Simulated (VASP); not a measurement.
# BaBi with LDA: from relaxation to properties, part 2 of 2

What structure does BaBi take at this level, and what are its properties? The cell is invented: it takes the structure of a Materials Project entry for SbPb (space group 65 there), with all of its atoms replaced by other elements, volume scaled by an estimate. It may not be a known or stable phase.

VASP 6.6.1, plane waves and PAW; the level of theory is named at each step.

Still holding for the runs below: This run has no spin polarisation. Its electron count is odd, so without a moment it is a metal by construction. The k-mesh is coarse for a metal.

So far. Step 5 (Band structure (LDA)): There is no gap at this level. Step 6 (Total and projected DOS (LDA)): The finer mesh and the other smearing move the Fermi level by +0.18 eV from the 6×6×5 run, one measure of the sampling error in the zero of the bands above. Of the states within 0.3 eV of the Fermi level, the largest shares in the PAW spheres are Bi p 32 % and Ba d 13 %. The rest lies in smaller channels or between the spheres.

## 7. Band structure (LDA + SOC)

This step: LDA, spin-orbit coupling; plane waves and PAW (Bi_d, Ba_sv); invented cell (VASP 6.6.1).

The mesh alone shows little of the dispersion and can miss band extrema, so KPOINTS_OPT adds a path through the symmetry points after the self-consistent cycle. Spin-orbit coupling needs spinors and the noncollinear program, where each band holds one electron.

The input, INCAR:

```
SYSTEM = BaBi
PREC = Accurate
ENCUT = 400
EDIFF = 1E-06
NELM = 100
ISMEAR = 0
SIGMA = 0.05
LREAL = .FALSE.
ALGO = Normal
GGA = CA
LNONCOLLINEAR = .TRUE.
MAGMOM = 0 0 0 0 0 0
NBANDS = 36
GGA_COMPAT = .FALSE.
LASPH = .TRUE.
LSORBIT = .TRUE.
LORBIT = 11
LWAVE = .FALSE.
LCHARG = .FALSE.
```

The input, POSCAR:

```
BaBi
1.0
    3.9446614500      0.0000000000      0.0000000000
    0.0000000000      3.9446614500      0.0000000000
    0.0000000000      0.0000000000      4.6651059000
Bi Ba
1 1
Direct
    0.5000000000      0.5000000000      0.5000000000
    0.0000000000      0.0000000000      0.0000000000
```

The input, KPOINTS:

```
Automatic mesh
0
Gamma
5 5 4
0 0 0
```

The input, KPOINTS_OPT:

```
Line mode
16
Line-mode
Reciprocal
  0.00000000   0.00000000   0.00000000 GAMMA
  0.00000000   0.50000000   0.00000000 X

  0.00000000   0.50000000   0.00000000 X
  0.50000000   0.50000000   0.00000000 M

  0.50000000   0.50000000   0.00000000 M
  0.00000000   0.00000000   0.00000000 GAMMA

  0.00000000   0.00000000   0.00000000 GAMMA
  0.00000000   0.00000000   0.50000000 Z

  0.00000000   0.00000000   0.50000000 Z
  0.00000000   0.50000000   0.50000000 R

  0.00000000   0.50000000   0.50000000 R
  0.50000000   0.50000000   0.50000000 A

  0.50000000   0.50000000   0.50000000 A
  0.00000000   0.00000000   0.50000000 Z

  0.00000000   0.50000000   0.00000000 X
  0.00000000   0.50000000   0.50000000 R

  0.50000000   0.50000000   0.00000000 M
  0.50000000   0.50000000   0.50000000 A
```

PAW data sets: Bi_d and Ba_sv (LDA family, release 64).

Command:

```sh
$ mpirun -np 1 vasp_ncl
```

The job ended after 2.4 min (1 MPI rank of AMD EPYC 9R45, shared host; peak memory 0.23 GiB).

LASPH is on here and off in scalar runs of this session, so a comparison with those holds both changes.

Numbers from this step:

```yaml
scf_cycles: 12
bands: 36
irreducible_k_points: 18
free_energy_toten: -9.611 eV
energy_at_zero_smearing: -9.609 eV
fermi_energy: 4.598 eV
pressure: 0.2075 GPa
```

On-site spin-orbit energy by atom:

```
atom  on-site spin-orbit energy (eV)
 Bi1                           -1.73
 Ba2                           -0.43
```

The electronic bands at the labelled points (eV, zero at the Fermi level; # counts the bands kept in this run):

```
          point     #1     #2     #3     #4     #5     #6    #7    #8
              Γ  -0.86  -0.86   0.07   0.07   0.42   0.42  1.26  1.26
0.47 of the way  -1.98  -1.98  -0.66  -0.66   0.53   0.53  1.24  1.24
              X  -3.58  -3.58  -1.37  -1.37   0.76   0.76  1.10  1.10
0.47 of the way  -2.97  -2.97  -1.03  -1.03  -0.27  -0.27  1.94  1.94
              M  -2.27  -2.27  -1.22  -1.22   0.81   0.81  1.11  1.11
0.47 of the way  -2.23  -2.23  -0.99  -0.99  -0.28  -0.28  2.05  2.05
              Γ  -0.86  -0.86   0.07   0.07   0.42   0.42  1.26  1.26
0.53 of the way  -2.61  -2.61   0.13   0.13   0.56   0.56  1.29  1.29
              Z  -3.49  -3.49  -0.17  -0.17   0.70   0.70  0.85  0.85
0.53 of the way  -2.56  -2.56  -1.20  -1.20   1.01   1.01  1.32  1.32
              R  -2.25  -2.25  -1.08  -1.08   0.53   0.53  2.15  2.15
0.47 of the way  -2.76  -2.76  -1.80  -1.80  -0.83  -0.83  2.07  2.07
              A  -3.52  -3.52  -2.49  -2.49  -2.43  -2.43  4.38  4.38
0.47 of the way  -2.54  -2.54  -1.59  -1.59  -0.51  -0.51  2.53  2.53
              Z  -3.49  -3.49  -0.17  -0.17   0.70   0.70  0.85  0.85
      jump to X  -3.58  -3.58  -1.37  -1.37   0.76   0.76  1.10  1.10
0.47 of the way  -3.06  -3.06  -1.28  -1.28   1.01   1.01  1.24  1.24
              R  -2.25  -2.25  -1.08  -1.08   0.53   0.53  2.15  2.15
      jump to M  -2.27  -2.27  -1.22  -1.22   0.81   0.81  1.11  1.11
0.47 of the way  -2.91  -2.91  -1.91  -1.91  -1.36  -1.36  2.00  2.00
              A  -3.52  -3.52  -2.49  -2.49  -2.43  -2.43  4.38  4.38
```

Of the projections kept (Bi, Ba), the largest for each band there, as a share of the weight inside these atoms' spheres; weight between the spheres isn't counted:

```
point       #1       #2       #3       #4       #5       #6       #7       #8
    Γ  Bi 0.92  Bi 0.92  Ba 0.90  Ba 0.90  Ba 0.96  Ba 0.96  Bi 0.92  Bi 0.92
    X  Bi 0.78  Bi 0.78  Bi 0.67  Bi 0.67  Bi 0.60  Bi 0.60  Ba 0.97  Ba 0.97
    M  Bi 0.88  Bi 0.88  Bi 0.86  Bi 0.86  Bi 0.99  Bi 0.99  Ba 0.87  Ba 0.87
    Γ  Bi 0.92  Bi 0.92  Ba 0.90  Ba 0.90  Ba 0.96  Ba 0.96  Bi 0.92  Bi 0.92
    Z  Bi 0.71  Bi 0.71  Bi 0.74  Bi 0.74  Ba 0.99  Ba 0.99  Bi 0.62  Bi 0.62
    R  Bi 0.82  Bi 0.82  Bi 0.79  Bi 0.79  Ba 0.94  Ba 0.94  Bi 0.99  Bi 0.99
```

There is no gap at this level.

## 8. Volume scan with LDA, volume scale 0.94

This step: LDA; plane waves and PAW (Bi_d, Ba_sv); invented cell (VASP 6.6.1).

An equation of state needs energies on both sides of the minimum, all on one mesh and cutoff.

The input, INCAR:

```
SYSTEM = BaBi
PREC = Accurate
ENCUT = 400
EDIFF = 1E-06
NELM = 100
ISMEAR = 0
SIGMA = 0.05
LREAL = .FALSE.
ALGO = Normal
GGA = CA
NBANDS = 18
LORBIT = 11
LWAVE = .FALSE.
LCHARG = .FALSE.
ISIF = 2
```

The input, POSCAR:

```
BaBi
1.0
    3.8641355600      0.0000000000      0.0000000000
    0.0000000000      3.8641355600      0.0000000000
    0.0000000000      0.0000000000      4.5698729353
Bi Ba
1 1
Direct
    0.5000000000      0.5000000000      0.5000000000
    0.0000000000      0.0000000000      0.0000000000
```

The input, KPOINTS:

```
Automatic mesh
0
Gamma
6 6 5
0 0 0
```

Command:

```sh
$ mpirun -np 1 vasp_std
```

Elapsed: 7.8 s, on 1 MPI rank; peak memory 0.13 GiB.

The scan keeps the cell's shape and the fractional positions fixed.

Numbers from this step:

| Property | Result |
| --- | --- |
| SCF cycles | 11 |
| bands | 18 |
| irreducible k-points | 30 |
| free energy (TOTEN) | -8.474 eV |
| energy at zero smearing | -8.473 eV |
| Fermi energy | 5.074 eV |
| pressure | 2.589 GPa |

The pressure here is 2.59 GPa.

## 9. Volume scan with LDA, volume scale 0.96

INCAR is that of step 8.

The input, POSCAR:

```
BaBi
1.0
    3.8913486789      0.0000000000      0.0000000000
    0.0000000000      3.8913486789      0.0000000000
    0.0000000000      0.0000000000      4.6020561994
Bi Ba
1 1
Direct
    0.5000000000      0.5000000000      0.5000000000
    0.0000000000      0.0000000000      0.0000000000
```

KPOINTS is that of step 8.

Command:

```sh
$ mpirun -np 1 vasp_std
```

It took 8 s on 1 MPI rank; peak memory 0.13 GiB.

Numbers from this step:

```yaml
free_energy_toten: -8.494 eV
energy_at_zero_smearing: -8.492 eV
fermi_energy: 4.893 eV
pressure: 1.625 GPa
```

The pressure falls from 2.59 to 1.62 GPa.

The run ends at a pressure of 1.62 GPa.

## 10. Volume scan with LDA, volume scale 0.98

INCAR is that of step 9.

The input, POSCAR:

```
BaBi
1.0
    3.9181864144      0.0000000000      0.0000000000
    0.0000000000      3.9181864144      0.0000000000
    0.0000000000      0.0000000000      4.6337955210
Bi Ba
1 1
Direct
    0.5000000000      0.5000000000      0.5000000000
    0.0000000000      0.0000000000      0.0000000000
```

KPOINTS is that of step 9.

Command:

```sh
$ mpirun -np 1 vasp_std
```

Wall time 8 s (1 MPI rank); peak memory 0.13 GiB.

The pressure falls from 1.62 to 0.76 GPa.

The run ends at a pressure of 0.76 GPa.

## 11. Volume scan with LDA, volume scale 1

INCAR is that of step 10.

The input, POSCAR:

```
BaBi
1.0
    3.9446614500      0.0000000000      0.0000000000
    0.0000000000      3.9446614500      0.0000000000
    0.0000000000      0.0000000000      4.6651059000
Bi Ba
1 1
Direct
    0.5000000000      0.5000000000      0.5000000000
    0.0000000000      0.0000000000      0.0000000000
```

KPOINTS is that of step 10.

Command:

```sh
$ mpirun -np 1 vasp_std
```

Run time: 7.8 s. Hardware: 1 MPI rank; peak memory 0.13 GiB.

The pressure falls from 0.76 to -0.02 GPa.

The run ends at a pressure of -0.02 GPa.

## 12. Volume scan with LDA, volume scale 1.02

INCAR is that of step 11.

The input, POSCAR:

```
BaBi
1.0
    3.9707857971      0.0000000000      0.0000000000
    0.0000000000      3.9707857971      0.0000000000
    0.0000000000      0.0000000000      4.6960015414
Bi Ba
1 1
Direct
    0.5000000000      0.5000000000      0.5000000000
    0.0000000000      0.0000000000      0.0000000000
```

KPOINTS is that of step 11.

Command:

```sh
$ mpirun -np 1 vasp_std
```

Elapsed: 7.6 s, on 1 MPI rank; peak memory 0.13 GiB.

The pressure falls from -0.02 to -0.71 GPa.

The run ends at a pressure of -0.71 GPa.

## 13. Volume scan with LDA, volume scale 1.04

INCAR is that of step 12.

The input, POSCAR:

```
BaBi
1.0
    3.9965708430      0.0000000000      0.0000000000
    0.0000000000      3.9965708430      0.0000000000
    0.0000000000      0.0000000000      4.7264959124
Bi Ba
1 1
Direct
    0.5000000000      0.5000000000      0.5000000000
    0.0000000000      0.0000000000      0.0000000000
```

KPOINTS is that of step 12.

Command:

```sh
$ mpirun -np 1 vasp_std
```

The job ended after 7.8 s (1 MPI rank; peak memory 0.13 GiB).

The pressure falls from -0.71 to -1.33 GPa.

The run ends at a pressure of -1.33 GPa.

## 14. Volume scan with LDA, volume scale 1.06

A prediction first. A least-squares parabola for the 6 pressures of evenly scaled cells so far, P = -0.02 -36.7 t +86 t² GPa with t = ln(V/V₁) and V₁ the volume at scale 1, gives -1.86 GPa at t = +0.0583.

INCAR is that of step 13.

The input, POSCAR:

```
BaBi
1.0
    4.0220273945      0.0000000000      0.0000000000
    0.0000000000      4.0220273945      0.0000000000
    0.0000000000      0.0000000000      4.7566017936
Bi Ba
1 1
Direct
    0.5000000000      0.5000000000      0.5000000000
    0.0000000000      0.0000000000      0.0000000000
```

KPOINTS is that of step 13.

Command:

```sh
$ mpirun -np 1 vasp_std
```

Wall time 7.8 s (1 MPI rank); peak memory 0.13 GiB.

The pressure falls from -1.33 to -1.88 GPa. The parabola predicted -1.86 GPa, +0.02 GPa off.

## 15. The series together

Times are for 1 MPI rank of AMD EPYC 9R45, shared host. The series side by side:

```
no.  volume scale  energy above the lowest point (meV/atom)  pressure (GPa)   time  memory (GiB)
  1          0.94                                     17.43           2.589  7.8 s          0.13
  2          0.96                                      7.59           1.625    8 s          0.13
  3          0.98                                      1.93          0.7592    8 s          0.13
  4             1                                         0        -0.01535  7.8 s          0.13
  5          1.02                                      1.39         -0.7062  7.6 s          0.13
  6          1.04                                      5.77          -1.327  7.8 s          0.13
  7          1.06                                     12.81          -1.883  7.8 s          0.13
```

## 16. Fit for LDA

This step: Birch-Murnaghan fit, LDA; plane waves and PAW; invented cell (VASP 6.6.1).

Derived from the runs above.

This step gave:

```yaml
pressure_derivative_of_the_bulk_modulus: 4.601
r_m_s_error_of_the_fit: 2.26e-6 eV/atom
minimum_inside_the_sampled_range: yes
bulk_modulus: 36.52 GPa
equilibrium_volume_of_the_fit: 36.34 Å³/atom
```

Energy above the fitted minimum against volume:

```
volume (Å³/atom)  energy above the fitted minimum (eV/atom)
           34.12                                     0.0174
           34.84                                    0.00760
           35.57                                    0.00194
           36.30                                     1.0e-5
           37.02                                    0.00140
           37.75                                    0.00578
           38.47                                     0.0128
```

The fit over cells of fixed shape and fractional positions puts the volume +0.13 % from the relaxed one. At a finite cutoff and mesh the minimum of the energy and the zero of the stress don't quite coincide, and the relaxation stops at a threshold.

## 17. Core-level energies (LDA)

This step: LDA; plane waves and PAW (Bi_d, Ba_sv); invented cell (VASP 6.6.1).

ICORELEVEL = 1 prints the core eigenvalues in the potential of the ground state.

Edit INCAR of step 14 so:

```diff
@@ -14,2 +14,2 @@
 LCHARG = .FALSE.
-ISIF = 2
+ICORELEVEL = 1
```

The input, POSCAR:

```
BaBi
1.0
    3.9446614500      0.0000000000      0.0000000000
    0.0000000000      3.9446614500      0.0000000000
    0.0000000000      0.0000000000      4.6651059000
Bi Ba
1 1
Direct
    0.5000000000      0.5000000000      0.5000000000
    0.0000000000      0.0000000000      0.0000000000
```

KPOINTS is that of step 14.

Command:

```sh
$ mpirun -np 1 vasp_std
```

Wall time 8.2 s (1 MPI rank); peak memory 0.13 GiB.

These are scalar-relativistic Kohn-Sham levels of the ground state, with no core hole, so they are not binding energies.

This step gave:

- free energy (TOTEN): -8.509 eV
- energy at zero smearing: -8.507 eV
- Fermi energy: 4.552 eV
- pressure: -0.01535 GPa

Kohn-Sham core levels. Core levels, by row:

```
atom  shell  level below the Fermi level (eV)
 Bi1     1s                             89975
 Bi1     2s                             16176
 Bi1     2p                             13857
 Bi1     3s                              3903
 Bi1     3p                              3240
 Bi1     3d                              2572
 Bi1     4s                               891
 Bi1     4p                             673.2
 Bi1     4d                             423.9
 Bi1     4f                               148
 Bi1     5s                             151.8
 Bi1     5p                             90.25
 Ba2     1s                             37019
 Ba2     2s                              5854
 Ba2     2p                              5257
 Ba2     3s                              1231
 Ba2     3p                              1039
 Ba2     3d                             758.4
 Ba2     4s                             236.5
 Ba2     4p                             174.3
 Ba2     4d                             83.73
```

## 18. Results

```
relaxed volume                            : 36.30 Å³/atom
relaxed conventional cell a, b, c         : 3.945, 3.945, 4.665 Å
space group after relaxing, within 0.02 Å : P4/mmm (No. 123)
band gap                                  : none, a metal
DOS at the Fermi level                    : 1.03 states/eV/cell
band gap (LDA + SOC)                      : none, a metal
bulk modulus from the fit                 : 36.5 GPa
volume from the fit                       : 36.3 Å³/atom
shallowest level of the frozen cores      : Ba2 4d, 83.7 eV deep
```

What this shows: With LDA, BaBi relaxes to 36.30 Å³/atom in space group P4/mmm, comes out as a metal and has a bulk modulus of 36.5 GPa at fixed shape and positions, an upper bound. Band structure (LDA): Of the bands kept, 2 cross the Fermi level on this path. Band structure (LDA + SOC): Of the bands kept, 4 cross the Fermi level on this path (spinor bands, one electron each). LASPH was switched on together with spin-orbit coupling, so shifts put down to the coupling hold both changes, and that of the mesh where it differs. The k-sampling is coarse for a metal, so the Fermi level, pressures and the shape of the cell carry errors. With an odd electron count and no spin the cell is a metal by construction. No search among competing phases was made. All values are for a static lattice at zero temperature.

[Lines on the potential files, build, host, timing and source positions are cut from VASP's logs without a mark.]

[Logs are printed without paths, hosts, clocks, repeated set-up lines and the standing remarks that a program may print on its own settings, such as how far it seeks lower states.]

[Hosts, paths, dates, database ids (printed as entryN), source tags and the programs' standing remarks are cut or masked in the printed files.]

[A measured line is paired with the nearest computed mode of its activity, which favours agreement.]

[In band tables of VASP the shares of atoms and orbitals are scaled to a sum of 1 inside the atoms' spheres.]
